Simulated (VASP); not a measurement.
# K2Pd (P4/mmm) in VASP: single point with r2SCAN

Aim: the single point of K2Pd with r2SCAN.

Everything below comes from runs of VASP 6.6.1. Logs are shortened: lines on timing, memory, paths and dates and some standing lists are left out, and cuts for length are marked.

## (1) The cell of the first run

Symmetry: P4/mmm, No. 123, tetragonal system. The conventional cell has a = 5.767 Å, b = 5.767 Å, c = 3.533 Å, α = 90.00°, β = 90.00°, γ = 90.00°. Within 4.4 Å of K (site symmetry mmm) lie 4 Pd at 3.38 Å and 6 K at 3.53 to 4.08 Å. Pd (site symmetry 4/mmm) has 8 K at 3.38 Å and 2 Pd at 3.53 Å within 4.4 Å.

## (2) Single point, r2SCAN (39.17 Å³/atom)

File POSCAR:

```
K2Pd
1.0
    5.7669203292      0.0000000000      0.0000000000
    0.0000000000      5.7669203292      0.0000000000
    0.0000000000      0.0000000000      3.5332358300
K Pd
2 1
Direct
    0.0000000000      0.5000000000      0.5000000000
    0.5000000000      0.0000000000      0.5000000000
    0.0000000000      0.0000000000      0.0000000000
```

File INCAR.step1:

```
ALGO     = Normal         # electronic algorithm
EDIFF    = 1E-4           # SCF threshold, eV
ENCUT    = 520            # plane-wave cutoff, eV
GGA      = PE             # functional
ISMEAR   = 0              # smearing method
LASPH    = True           # aspherical terms in the spheres
LCHARG   = False          # write CHGCAR
LREAL    = False          # projectors in reciprocal space
LWAVE    = True           # write WAVECAR
NBANDS   = 21             # bands
NELM     = 80             # most SCF steps
PREC     = Accurate       # precision mode
SIGMA    = 0.1            # smearing width, eV
```

File INCAR.step2:

```
ALGO     = Normal         # electronic algorithm
EDIFF    = 1E-7           # SCF threshold, eV
ENCUT    = 520            # plane-wave cutoff, eV
ISIF     = 2              # what is computed and relaxed
ISMEAR   = 0              # smearing method
ISTART   = 1            
LASPH    = True           # aspherical terms in the spheres
LCHARG   = False          # write CHGCAR
LMIXTAU  = True         
LREAL    = False          # projectors in reciprocal space
LWAVE    = False          # write WAVECAR
METAGGA  = R2SCAN         # meta-GGA
NBANDS   = 21             # bands
NELM     = 80             # most SCF steps
PREC     = Accurate       # precision mode
SIGMA    = 0.1            # smearing width, eV
```

File KPOINTS:

```
k-points
0
Gamma
  8 8 12
```

Potentials or basis: VASP PAW PBE potentials, release 64 (K_sv, Pd).

On the command line:

```sh
$ cat potpaw_PBE.64/K_sv/POTCAR potpaw_PBE.64/Pd/POTCAR > POTCAR
$ cp INCAR.step1 INCAR
$ mpirun -np 1 vasp_std > vasp.out
$ cp INCAR.step2 INCAR
$ mpirun -np 1 vasp_std > vasp.out
```

OUTCAR:

```text
EDIFF = 1E-7
   ENCUT = 520
   ISIF = 2
   ISMEAR = 0
   ISTART = 1
   LASPH = True
   LREAL = False
   METAGGA = R2SCAN
   NELM = 80
   PREC = Accurate

 ion  position               nearest neighbor table
   1  0.000  0.500  0.500-   3 3.38   3 3.38   3 3.38   3 3.38
   2  0.500  0.000  0.500-   3 3.38   3 3.38   3 3.38   3 3.38
   3  0.000  0.000  0.000-   1 3.38   2 3.38   1 3.38   2 3.38   1 3.38   1 3.38   2 3.38   2 3.38

  LATTYP: Found a simple tetragonal cell.
 ALAT       =     5.7669203292
 C/A-ratio  =     0.6126729048

  Lattice vectors:

 A1 = (   5.7669203292,   0.0000000000,   0.0000000000)
 A2 = (   0.0000000000,   5.7669203292,   0.0000000000)
 A3 = (   0.0000000000,   0.0000000000,   3.5332358300)

Analysis of symmetry for initial positions (statically):
=====================================================================
 Subroutine PRICEL returns:
 Original cell was already a primitive cell.

 Routine SETGRP: Setting up the symmetry group for a
 simple tetragonal supercell.

 Subroutine GETGRP returns: Found 16 space group operations
 (whereof 16 operations were pure point group operations)
 out of a pool of 16 trial point group operations.

The static configuration has the point symmetry D_4h.

Analysis of symmetry for dynamics (positions and initial velocities):
=====================================================================
 Subroutine PRICEL returns:
 Original cell was already a primitive cell.

 Routine SETGRP: Setting up the symmetry group for a
 simple tetragonal supercell.

 Subroutine GETGRP returns: Found 16 space group operations
 (whereof 16 operations were pure point group operations)
 out of a pool of 16 trial point group operations.

The dynamic configuration has the point symmetry D_4h.

 Subroutine INISYM returns: Found 16 space group operations
 (whereof 16 operations are pure point group operations),
 and found     1 'primitive' translations

----------------------------------------------------------------------------------------

                                     Primitive cell

  volume of cell :     117.5061

  direct lattice vectors                    reciprocal lattice vectors
     5.766920329  0.000000000  0.000000000     0.173402777  0.000000000  0.000000000
     0.000000000  5.766920329  0.000000000     0.000000000  0.173402777  0.000000000
     0.000000000  0.000000000  3.533235830     0.000000000  0.000000000  0.283026678

  length of vectors
     5.766920329  5.766920329  3.533235830     0.173402777  0.173402777  0.283026678

  position of ions in fractional coordinates (direct lattice)
     0.000000000  0.500000000  0.500000000
     0.500000000  0.000000000  0.500000000
     0.000000000  0.000000000  0.000000000

  ion indices of the primitive-cell ions
   primitive index   ion index
                 1           1
                 2           2
                 3           3

----------------------------------------------------------------------------------------

 KPOINTS: k-points

Automatic generation of k-mesh.
 Grid dimensions read from file:
 generate k-points for:    8    8   12

 Generating k-lattice:

  Cartesian coordinates                     Fractional coordinates (reciprocal lattice)
     0.021675347  0.000000000  0.000000000     0.125000000  0.000000000  0.000000000
     0.000000000  0.021675347  0.000000000     0.000000000  0.125000000  0.000000000
     0.000000000  0.000000000  0.023585557     0.000000000  0.000000000  0.083333333

  Length of vectors
     0.021675347  0.021675347  0.023585557

  Shift w.r.t. Gamma in fractional coordinates (k-lattice)
     0.000000000  0.000000000  0.000000000

 Subroutine IBZKPT returns following result:
 ===========================================

 Found    105 irreducible k-points:

 Following reciprocal coordinates:
            Coordinates               Weight
  0.000000  0.000000  0.000000      1.000000
  0.125000  0.000000  0.000000      4.000000
  0.250000  0.000000  0.000000      4.000000
  0.375000  0.000000  0.000000      4.000000
  0.500000  0.000000  0.000000      2.000000
  0.125000  0.125000  0.000000      4.000000
[... 16 lines left out ...]
  0.375000  0.125000  0.083333     16.000000
  0.500000  0.125000  0.083333      8.000000
 [... further k-points ...]
   k-points           NKPTS =    105   k-points in BZ     NKDIM =    105   number of bands    NBANDS=     21
   number of dos      NEDOS =    301   number of ions     NIONS =      3
   total plane-waves  NPLWV =  64512
   dimension x,y,z NGX =    48 NGY =   48 NGZ =   28
   dimension x,y,z NGXF=    96 NGYF=   96 NGZF=   56
   ions per type =               2   1
   NGX,Y,Z   is equivalent  to a cutoff of  13.84, 13.84, 13.17 a.u.
   NGXF,Y,Z  is equivalent  to a cutoff of  27.67, 27.67, 26.35 a.u.
 SYSTEM =  unknown system
   PREC   = accura    normal or accurate (medium, high low for compatibility)
   ISTART =      1    job   : 0-new  1-cont  2-samecut
   ICHARG =      0    charge: 1-file 2-atom 10-const
   ISPIN  =      1    spin polarized calculation?
   LNONCOLLINEAR =      F non collinear calculations
   LSORBIT =      F    spin-orbit coupling
   LASPH  =      T    aspherical Exc in radial PAW
   ENCUT  =  520.0 eV  38.22 Ry    6.18 a.u.  10.72 10.72  6.57*2*pi/ulx,y,z
   NELM   =     80;   NELMIN=  2; NELMDL=  0     # of ELM steps
   EDIFF  = 0.1E-06   stopping-criterion for ELM
   LREAL  =      F    real-space projection
   EDIFFG = 0.1E-05   stopping-criterion for IOM
   NSW    =      0    number of steps for IOM
   IBRION =     -1    ionic relax: 0-MD 1-quasi-New 2-CG
   NFREE  =      0    steps in history (QN), initial steepest desc. (CG)
   ISIF   =      2    stress and relaxation
   ISYM   =      2    0-nonsym 1-usesym 2-fastsym
   POTIM  = 0.5000    time-step for ionic-motion
   TEBEG  =    0.0;   TEEND  =   0.0 temperature during run
   PSTRESS=    0.0 pullay stress
   NELECT =      28.0000    total number of electrons
   NUPDOWN=      -1.0000    fix difference up-down
   EMIN   =  10.00;   EMAX   =-10.00  energy-range for DOS
   EFERMI =   0.00;   METHOD = LEGACY
   ISMEAR =     0;   SIGMA  =   0.10  broadening in eV -4-tet -1-fermi 0-gaus
   EFERMI_NEDOS =   21; number of points for ismear=-14 and -15
   IALGO  =     38    algorithm
   IMIX   =      4    mixing-type and parameters
     AMIX     =   0.40;   BMIX     =  1.00
     AMIX_MAG =   1.60;   BMIX_MAG =  1.00
  volume/ion in A,a.u.               =      39.17       264.32
  Fermi-wavevector in a.u.,A,eV,Ry     =   1.014941  1.917960 14.015424  1.030105
  Thomas-Fermi vector in A             =   2.148198
   LORBIT       =      0    0 simple, 1 ext, 2 COOP (PROOUT), +10 PAW based schemes
   METAGGA = R2SCAN    functional components
   LHFCALC =     F    Hartree Fock is set to
   AEXX    =    0.0000 exact exchange contribution
   IVDW    =     0    specifies the selected vdW correction
   LEPSILON=     F    determine dielectric tensor
   LRPA    =     F    only Hartree local field effects (RPA)
 non-spin polarized calculation
 Gauss-broadening in eV      SIGMA  =   0.10
  energy-cutoff  :      520.00
  volume of cell :      117.51
 maximum number of plane-waves:      3193
 NGX is ok and might be reduce to    48
   NGX = 21   NGY = 21   NGZ = 13

 number of electron      27.9999997 magnetization

 Free energy of the ion-electron system (eV)
  ---------------------------------------------------
  ext. energy  EPLUGINS =         0.00000000
  ---------------------------------------------------
  free energy    TOTEN  =       -34.50496182 eV

  energy without entropy =      -34.49912371  energy(sigma->0) =      -34.50204277

 E-fermi :   1.4407     XC(G=0):  -7.6782

 val. band max:        1.4004196693   @ k =   0.5000   0.3750   0.0833
 cond. band min:       1.4432679956   @ k =   0.5000   0.0000   0.2500
 fundamental gap:      0.0428483263
 Fermi energy:         1.4406839845

 k-point     1 :       0.0000    0.0000    0.0000
  band No.  band energies     occupation
      1     -31.5082      2.00000
      2     -31.4910      2.00000
      3     -14.3356      2.00000
      4     -14.3356      2.00000
      5     -14.1023      2.00000
      6     -14.1023      2.00000
[... 13 lines left out ...]
     20       5.7093      0.00000
     21       8.7122      0.00000

 k-point     2 :       0.1250    0.0000    0.0000
  band No.  band energies     occupation
      1     -31.5075      2.00000
      2     -31.4916      2.00000
      3     -14.3337      2.00000
      4     -14.3330      2.00000
      5     -14.1070      2.00000
      6     -14.1051      2.00000
[... 13 lines left out ...]
     20       5.6785      0.00000
     21       8.0767      0.00000

 k-point     3 :       0.2500    0.0000    0.0000
  band No.  band energies     occupation
      1     -31.5056      2.00000
      2     -31.4934      2.00000
      3     -14.3289      2.00000
      4     -14.3263      2.00000
      5     -14.1187      2.00000
      6     -14.1121      2.00000
[... 13 lines left out ...]
     20       5.8336      0.00000
     21       7.2946      0.00000

 k-point     4 :       0.3750    0.0000    0.0000
  band No.  band energies     occupation
      1     -31.5028      2.00000
      2     -31.4962      2.00000
      3     -14.3235      2.00000
      4     -14.3192      2.00000
      5     -14.1311      2.00000
      6     -14.1196      2.00000
[... 13 lines left out ...]
     20       6.1210      0.00000
     21       6.7759      0.00000

 k-point     5 :       0.5000    0.0000    0.0000
  band No.  band energies     occupation
      1     -31.4995      2.00000
      2     -31.4994      2.00000
      3     -14.3210      2.00000
      4     -14.3161      2.00000
      5     -14.1364      2.00000
      6     -14.1229      2.00000
[... 13 lines left out ...]
     20       6.2317      0.00000
     21       6.6049      0.00000
[... 382 lines left out ...]
     20       5.7569      0.00000
     21       7.9467      0.00000

 k-point    22 :       0.2500    0.1250    0.0833
  band No.  band energies     occupation
      1     -31.5021      2.00000
      2     -31.4910      2.00000
      3     -14.3443      2.00000
      4     -14.3007      2.00000
      5     -14.1381      2.00000
      6     -14.0929      2.00000
[... 13 lines left out ...]
     20       5.9622      0.00000
     21       7.3655      0.00000

 k-point    23 :       0.3750    0.1250    0.0833
  band No.  band energies     occupation
      1     -31.4995      2.00000
      2     -31.4935      2.00000
      3     -14.3457      2.00000
      4     -14.2887      2.00000
      5     -14.1541      2.00000
      6     -14.0915      2.00000
[... 13 lines left out ...]
     20       6.2293      0.00000
     21       6.8605      0.00000

 k-point    24 :       0.5000    0.1250    0.0833
  band No.  band energies     occupation
      1     -31.4965      2.00000
      2     -31.4964      2.00000
      3     -14.3457      2.00000
      4     -14.2840      2.00000
      5     -14.1604      2.00000
      6     -14.0921      2.00000
[... 13 lines left out ...]
     20       6.3874      0.00000
     21       6.6213      0.00000

 [... further k-points ...]

------------------------ aborting loop because EDIFF is reached ----------------------------------------

  FORCE on cell =-STRESS in cart. coord.  units (eV):
  Direction    XX          YY          ZZ          XY          YZ          ZX
  --------------------------------------------------------------------------------------
  -------------------------------------------------------------------------------------
  Total       -0.4659985     -0.4659985     -0.4934290      0.0000000     -0.0000000      0.0000000
  in kB       -6.3538149     -6.3538149     -6.7278254      0.0000000     -0.0000000      0.0000000
  external PRESSURE =      -6.4784850 kB  Pullay stress =       0.0000000 kB

 VOLUME and BASIS-vectors are now :
 -----------------------------------------------------------------------------
  energy-cutoff  :      520.00
  volume of cell :      117.51
      direct lattice vectors                 reciprocal lattice vectors
     5.766920329  0.000000000  0.000000000     0.173402777  0.000000000  0.000000000
     0.000000000  5.766920329  0.000000000     0.000000000  0.173402777  0.000000000
     0.000000000  0.000000000  3.533235830     0.000000000  0.000000000  0.283026678

 POSITION                                       TOTAL-FORCE (eV/Angst)
 -----------------------------------------------------------------------------------
      0.00000      2.88346      1.76662         0.000000      0.000000      0.000000
      2.88346      0.00000      1.76662         0.000000      0.000000      0.000000
      0.00000      0.00000      0.00000         0.000000      0.000000      0.000000
 -----------------------------------------------------------------------------------
    total drift:                                0.000000      0.000000     -0.000000

  FREE ENERGIE OF THE ION-ELECTRON SYSTEM (eV)
  ---------------------------------------------------
  free  energy   TOTEN  =       -34.5049618215 eV

  energy  without entropy=      -34.4991237135  energy(sigma->0) =      -34.50204277
```

Wall time 10 min (1 thread of Intel Xeon Platinum 8488C (Sapphire Rapids), shared host); peak memory 0.43 GiB.

Results:

```yaml
Free_energy: -34.5050 eV
Pressure: -0.6 GPa
Band_gap_on_the_k_mesh: zero (bands 14 and 15 overlap by 1.79 eV)
```

Levels at points of the mesh, in eV from the Fermi level:
```tsv
k point	band 11	band 12	band 13	band 14	band 15	band 16	band 17	band 18
(0.00, 0.00, 0.00)	-1.86	-1.80	-1.36	-1.36	0.72	2.27	2.27	3.73
(0.50, 0.00, 0.00)	-1.78	-1.55	-1.35	-1.30	-0.88	2.32	2.77	3.47
(0.50, 0.50, 0.00)	-1.62	-1.30	-1.30	-1.24	0.10	0.10	0.80	4.40
(0.00, 0.00, 0.50)	-1.61	-1.58	-1.50	0.63	0.83	2.15	2.15	2.95
(0.50, 0.00, 0.50)	-1.71	-1.64	-1.50	0.91	1.37	1.50	2.81	2.92
(0.50, 0.50, 0.50)	-1.74	-1.74	-1.60	0.76	1.90	2.33	3.16	3.16
```

Caveat: the PAW data sets were made with another functional, which shifts forces and pressure a little.

The gap in the log of VASP goes by the Fermi energy; the results here count the filled bands.